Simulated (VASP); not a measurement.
# GaSi15 (a cell with a defect) in VASP: notebook

The runs below take GaSi15 (a cell with a defect) through electric field gradients, with PBE.

Everything below comes from runs of VASP 6.6.1. Logs are shortened: lines on timing, memory, paths and dates and some standing lists are left out, and cuts for length are marked.

### 1 The cell of the first run

The cell holds a defect, 32 atoms: a = 9.474 Å, b = 9.474 Å, c = 9.474 Å, α = 109.47°, β = 109.47°, γ = 109.47°.

### 2 Electric field gradients, PBE, collinear spin

Contents of INCAR:

```
SYSTEM = GaSi15
ALGO = Normal
EDIFF = 1E-8
ENCUT = 400
GGA = PE
GGA_COMPAT = .False.
ISIF = 2
ISMEAR = 0
ISPIN = 2
LASPH = .True.
LCHARG = .False.
LEFG = .True.
LORBIT = 11
LREAL = .False.
LWAVE = .False.
MAGMOM = 0 0 0.02 0.02 0.01 0 0 0 0.02 0.02 0 0.01 0.02 0.01 0.02 0.01 0.02 0.01 0.02 0 0 0.02 0.02 0.01 0 0 0 0.02 0.02 0 0.08 0.08
NBANDS = 99
NELECT = 147.0
NELM = 200
NUPDOWN = 1.0
PREC = Accurate
SIGMA = 0.01
```

Contents of KPOINTS:

```
Automatic mesh
0
Gamma
  1 1 1
  0.25 0.25 0.25
```

Contents of POSCAR:

```
GaSi15
1.0
   -5.4697269702      5.4697269702      5.4697269702
    5.4697269702     -5.4697269702      5.4697269702
    5.4697269702      5.4697269702     -5.4697269702
Si Ga
30 2
Direct
   -0.0011798731     -0.0019022510      0.2492141785
   -0.0011798731      0.2492141785     -0.0019022510
   -0.0000879223      0.5000000000      0.7517011108
   -0.0000879223      0.7517011108      0.5000000000
    0.2510266723      0.0009296805      0.0009296805
    0.2496059484      0.2488835704      0.7507858215
    0.2496059484      0.7507858215      0.2488835704
    0.5007223780      0.0019022510      0.7511164296
    0.4981716397      0.2439151387      0.5000000000
    0.4981716397      0.5000000000      0.2439151387
    0.5007223780      0.7511164296      0.0019022510
    0.7500969918     -0.0009296805      0.5000000000
    0.7482109669      0.2482988892      0.2482988892
    0.7500969918      0.5000000000     -0.0009296805
    0.7542565009      0.7560848613      0.7560848613
   -0.0000969918      0.0009296805      0.5000000000
   -0.0042565009      0.2439151387      0.2439151387
   -0.0000969918      0.5000000000      0.0009296805
    0.0017890331      0.7517011108      0.7517011108
    0.2492776220     -0.0019022510      0.2488835704
    0.2492776220      0.2488835704     -0.0019022510
    0.2518283603      0.5000000000      0.7560848613
    0.2518283603      0.7560848613      0.5000000000
    0.4989733277     -0.0009296805     -0.0009296805
    0.5003940516      0.2492141785      0.7511164296
    0.5003940516      0.7511164296      0.2492141785
    0.7511798731      0.0019022510      0.7507858215
    0.7500879223      0.2482988892      0.5000000000
    0.7500879223      0.5000000000      0.2482988892
    0.7511798731      0.7507858215      0.0019022510
    0.2383884281      0.5000000000      0.5000000000
    0.5116115719      0.5000000000      0.5000000000
```

Potentials or basis: VASP PAW PBE potentials, release 64 (Si, Ga_d).

The run is started by

```console
$ cat potpaw_PBE.64/Si/POTCAR potpaw_PBE.64/Ga_d/POTCAR > POTCAR
$ mpirun -np 1 vasp_std > vasp.out
```

OUTCAR:

```text
SYSTEM = GaSi15
   EDIFF = 1E-8
   ENCUT = 400
   GGA = PE
   ISIF = 2
   ISMEAR = 0
   ISPIN = 2
   LASPH = .True.
   LORBIT = 11
   LREAL = .False.
   NELECT = 147.0
   NELM = 200
   NUPDOWN = 1.0
   PREC = Accurate

 ion  position               nearest neighbor table
   1  0.999  0.998  0.249-  30 2.34  17 2.36  16 2.36  20 2.37
   2  0.999  0.249  0.998-  27 2.34  17 2.36  18 2.36  21 2.37
   3  1.000  0.500  0.752-  18 2.36  22 2.37  19 2.38  28 2.38
   4  1.000  0.752  0.500-  16 2.36  23 2.37  19 2.38  29 2.38
   5  0.251  0.001  0.001-  24 2.36  19 2.36  20 2.36  21 2.36
   6  0.250  0.249  0.751-  21 2.34  22 2.36  16 2.36  25 2.37
[... 24 lines left out ...]
  31  0.238  0.500  0.500-  17 2.39  22 2.39  23 2.39  32 2.59
  32  0.512  0.500  0.500-  15 2.39  10 2.39   9 2.39  31 2.59

  LATTYP: Found a body centered cubic cell.
 ALAT       =    10.9394539404

  Lattice vectors:

 A1 = (  -5.4697269702,   5.4697269702,   5.4697269702)
 A2 = (   5.4697269702,  -5.4697269702,   5.4697269702)
 A3 = (   5.4697269702,   5.4697269702,  -5.4697269702)

Analysis of symmetry for initial positions (statically):
=====================================================================
 Subroutine PRICEL returns:
 Original cell was already a primitive cell.

 Routine SETGRP: Setting up the symmetry group for a
 body centered cubic supercell.

 Subroutine GETGRP returns: Found 12 space group operations
 (whereof  2 operations were pure point group operations)
 out of a pool of 48 trial point group operations.

The static configuration has the point symmetry C_1h.
 The point group associated with its full space group is D_3d.

Analysis of symmetry for dynamics (positions and initial velocities):
=====================================================================
 Subroutine PRICEL returns:
 Original cell was already a primitive cell.

 Routine SETGRP: Setting up the symmetry group for a
 body centered cubic supercell.

 Subroutine GETGRP returns: Found 12 space group operations
 (whereof  2 operations were pure point group operations)
[... 407 lines left out ...]
    -5.469726970  5.469726970  5.469726970     0.000000000  0.091412241  0.091412241
     5.469726970 -5.469726970  5.469726970     0.091412241  0.000000000  0.091412241
     5.469726970  5.469726970 -5.469726970     0.091412241  0.091412241  0.000000000

 POSITION                                       TOTAL-FORCE (eV/Angst)
 -----------------------------------------------------------------------------------
      1.35918      1.36708      9.55946         0.000906      0.002368      0.000371
      1.35918      9.55946      1.36708         0.000906      0.000371      0.002368
      1.37722      6.84598      4.09251        -0.000373      0.002848      0.000373
      1.37722      4.09251      6.84598        -0.000373      0.000373      0.002848
     -1.36288      1.37305      1.37305        -0.002268     -0.000388     -0.000388
      4.10264      4.11054     -1.37999        -0.002368     -0.000906      0.000371
[... 24 lines left out ...]
      4.16581      1.30392      1.30392         0.004932     -0.004932     -0.004932
      2.67135      2.79838      2.79838        -0.004932      0.004932      0.004932
 -----------------------------------------------------------------------------------
    total drift:                               -0.000000      0.000000      0.000000

  FREE ENERGIE OF THE ION-ELECTRON SYSTEM (eV)
  ---------------------------------------------------
  free  energy   TOTEN  =      -159.0686587854 eV

  energy  without entropy=     -159.0686587854  energy(sigma->0) =     -159.06865879

 Electric field gradients (V/A^2)
---------------------------------------------------------------------
 ion       V_xx      V_yy      V_zz      V_xy      V_xz      V_yz
---------------------------------------------------------------------
   1      -0.080    -0.170     0.251    -0.190    -4.605     0.654
   2      -0.080     0.251    -0.170    -4.605    -0.190     0.654
   3       1.065    -2.131     1.065    -0.379    -0.828     0.378
   4       1.065     1.065    -2.131    -0.828    -0.379     0.378
   5      -0.431     0.216     0.216    -0.675    -0.675     2.535
   6      -0.170    -0.080     0.251    -0.190    -0.654     4.605
[... 24 lines left out ...]
  31       0.000    -0.000    -0.000   -48.067   -48.067    48.068
  32       0.000    -0.000    -0.000   -48.067   -48.067    48.068
---------------------------------------------------------------------

 Electric field gradients after diagonalization (V/A^2)
 (convention: |V_zz| > |V_xx| > |V_yy|)
----------------------------------------------------------------------
 ion       V_xx      V_yy      V_zz     asymmetry (V_yy - V_xx)/ V_zz
----------------------------------------------------------------------
   1      -4.546    -0.221     4.767       0.907
   2      -4.546    -0.221     4.767       0.907
   3       1.963     0.237    -2.201       0.784
   4       1.963     0.237    -2.201       0.784
   5      -2.319    -0.696     3.015       0.538
   6      -4.546    -0.221     4.767       0.907
[... 24 lines left out ...]
  31     -48.068   -48.066    96.134       0.000
  32     -48.068   -48.066    96.134       0.000
----------------------------------------------------------------------

           NMR quadrupolar parameters

 Cq : quadrupolar parameter    Cq=e*Q*V_zz/h
 eta: asymmetry parameters     (V_yy - V_xx)/ V_zz
 Q  : nuclear electric quadrupole moment in mb (millibarn)
----------------------------------------------------------------------
 ion       Cq(MHz)       eta       Q (mb)
----------------------------------------------------------------------
   1       0.012       0.907       1.000
   2       0.012       0.907       1.000
   3      -0.005       0.784       1.000
   4      -0.005       0.784       1.000
   5       0.007       0.538       1.000
   6       0.012       0.907       1.000
[... 24 lines left out ...]
  31       0.232       0.000       1.000
  32       0.232       0.000       1.000
----------------------------------------------------------------------

 total charge

# of ion       s       p       d       tot
------------------------------------------
    1        0.740   0.956   0.000   1.696
    2        0.740   0.956   0.000   1.696
    3        0.743   0.940   0.000   1.683
    4        0.743   0.940   0.000   1.683
    5        0.742   0.955   0.000   1.697
    6        0.740   0.956   0.000   1.696
[... 24 lines left out ...]
   31        0.907   0.917   9.959  11.784
   32        0.907   0.917   9.959  11.784
--------------------------------------------------
tot         24.077  30.403  19.918  74.398

 magnetization (x)

# of ion       s       p       d       tot
------------------------------------------
    1       -0.000   0.000   0.000   0.000
    2       -0.000   0.000   0.000   0.000
    3        0.001   0.015   0.000   0.016
    4        0.001   0.015   0.000   0.016
    5        0.001   0.008   0.000   0.009
    6       -0.000   0.000   0.000   0.000
[... 24 lines left out ...]
   31        0.004   0.123   0.004   0.132
   32        0.004   0.123   0.004   0.132
--------------------------------------------------
tot          0.020   0.450   0.008   0.479
```

OSZICAR:

```text
N       E                     dE             d eps       ncg     rms          rms(c)
DAV:   1     0.604158029224E+03    0.60416E+03   -0.47922E+04   404   0.112E+03
DAV:   2    -0.736328592748E+02   -0.67779E+03   -0.62922E+03   468   0.240E+02
[... 12 lines left out ...]
DAV:  15    -0.159068658243E+03   -0.22421E-05   -0.22610E-06   432   0.447E-03    0.198E-03
DAV:  16    -0.159068658664E+03   -0.42113E-06   -0.31989E-07   496   0.171E-03    0.100E-03
DAV:  17    -0.159068658805E+03   -0.14102E-06   -0.40235E-08   408   0.671E-04    0.544E-04
DAV:  18    -0.159068658827E+03   -0.21764E-07   -0.35552E-08   360   0.563E-04    0.192E-04
DAV:  19    -0.159068658792E+03    0.35030E-07   -0.39047E-09   256   0.220E-04    0.101E-04
DAV:  20    -0.159068658785E+03    0.62391E-08   -0.69016E-10   264   0.108E-04
   1 F= -.15906866E+03 E0= -.15906866E+03  d E =-.140245E-13  mag=     1.0000
```

stdout:

```text
POSCAR found type information on POSCAR SiGa
 POSCAR found :  2 types and      32 ions
 scaLAPACK will be used
 -----------------------------------------------------------------------------
[... 24 lines left out ...]
     0.0000923     0.0404286    -0.0369619    -0.0189631     0.2595106    -0.0204434
[... 100 lines left out ...]
ion  13
     0.0000353     0.0534587    -0.0635849    -0.0611447     0.0534587     0.1059056
     0.0000487     0.0534587    -0.0635849    -0.0611447     0.0534587     0.1059056
     0.0000670     0.0534587    -0.0635849    -0.0611447     0.0534587     0.1059056
     0.0000923     0.0534587    -0.0635849    -0.0611447     0.0534587     0.1059056

     0.0000353     0.4016100    -0.6935565    -0.8115785     0.4016100     1.4056952
     0.0000487     0.4016096    -0.6935558    -0.8115776     0.4016096     1.4056937
```

It took 4.6 min on 1 thread of Oxide Virtual Turin-like, shared host; peak memory 0.71 GiB.

What came out:

| Quantity | Value |
| --- | --- |
| Free energy | -159.0687 eV |
| Largest force | 0.009 eV/Å |
| Net moment | 1.00 μB per cell |
| Site moments | Si +0.00, +0.02, +0.01 (each value once); Ga +0.13 μB |
| Largest electric field gradient by atom | Si +4.8, -2.2, +3.0, -22.3 (each value once); Ga +96.1 V/Å² |
| Valence electrons inside the program's atomic spheres | Si 1.70, 1.68 (each value once); Ga 11.78 |

Forces on the atoms (eV/Å):
```
Si   0.001  0.002  0.000
Si   0.001  0.000  0.002
Si   0.000  0.003  0.000
Si   0.000  0.000  0.003
Si  -0.002  0.000  0.000
Si  -0.002 -0.001  0.000
Si  -0.002  0.000 -0.001
Si   0.000  0.002 -0.001
Si   0.002 -0.002  0.000
Si   0.002  0.000 -0.002
Si   0.000 -0.001  0.002
Si   0.000  0.000  0.002
Si  -0.003  0.000  0.000
Si   0.000  0.002  0.000
Si   0.000 -0.002 -0.002
Si   0.000  0.000 -0.002
Si   0.000  0.002  0.002
Si   0.000 -0.002  0.000
Si   0.003  0.000  0.000
Si   0.000 -0.002  0.001
Si   0.000  0.001 -0.002
Si  -0.002  0.000  0.002
Si  -0.002  0.002  0.000
Si   0.002  0.000  0.000
Si   0.002  0.000  0.001
Si   0.002  0.001  0.000
Si  -0.001 -0.002  0.000
Si   0.000  0.000 -0.003
Si   0.000 -0.003  0.000
Si  -0.001  0.000 -0.002
Ga   0.005 -0.005 -0.005
Ga  -0.005  0.005  0.005
```

Electric field gradients, principal values (V/Å²):
```
 atom    least   middle  greatest (by size)
 1 Si   -0.221   -4.546               4.767
 2 Si   -0.221   -4.546               4.767
 3 Si    0.237    1.963              -2.201
 4 Si    0.237    1.963              -2.201
 5 Si   -0.696   -2.319               3.015
 6 Si   -0.221   -4.546               4.767
 7 Si   -0.221   -4.546               4.767
 8 Si   -0.221   -4.546               4.767
 9 Si    6.608   15.726             -22.334
10 Si    6.608   15.726             -22.334
11 Si   -0.221   -4.546               4.767
12 Si   -0.696   -2.319               3.015
13 Si    0.237    1.963              -2.201
14 Si   -0.696   -2.319               3.015
15 Si    6.609   15.726             -22.335
16 Si   -0.696   -2.319               3.015
17 Si    6.609   15.726             -22.335
18 Si   -0.696   -2.319               3.015
19 Si    0.237    1.963              -2.201
20 Si   -0.221   -4.546               4.767
21 Si   -0.221   -4.546               4.767
22 Si    6.608   15.726             -22.334
23 Si    6.608   15.726             -22.334
24 Si   -0.696   -2.319               3.015
25 Si   -0.221   -4.546               4.767
26 Si   -0.221   -4.546               4.767
27 Si   -0.221   -4.546               4.767
28 Si    0.237    1.963              -2.201
29 Si    0.237    1.963              -2.201
30 Si   -0.221   -4.546               4.767
31 Ga  -48.066  -48.068              96.134
32 Ga  -48.066  -48.068              96.134
```

Caveat: the k points lie up to 0.81 Å⁻¹ apart, too coarse for converged energies, forces and pressures; the cell carries a net charge on a neutralising background, which shifts energy and pressure; without QUAD_EFG the Cq values of the log hold for a quadrupole moment of 1 mb, not for the nuclei; the total moment is fixed, so each spin has its own Fermi level and the state may be an excited one.

[end of part 1 of 2]
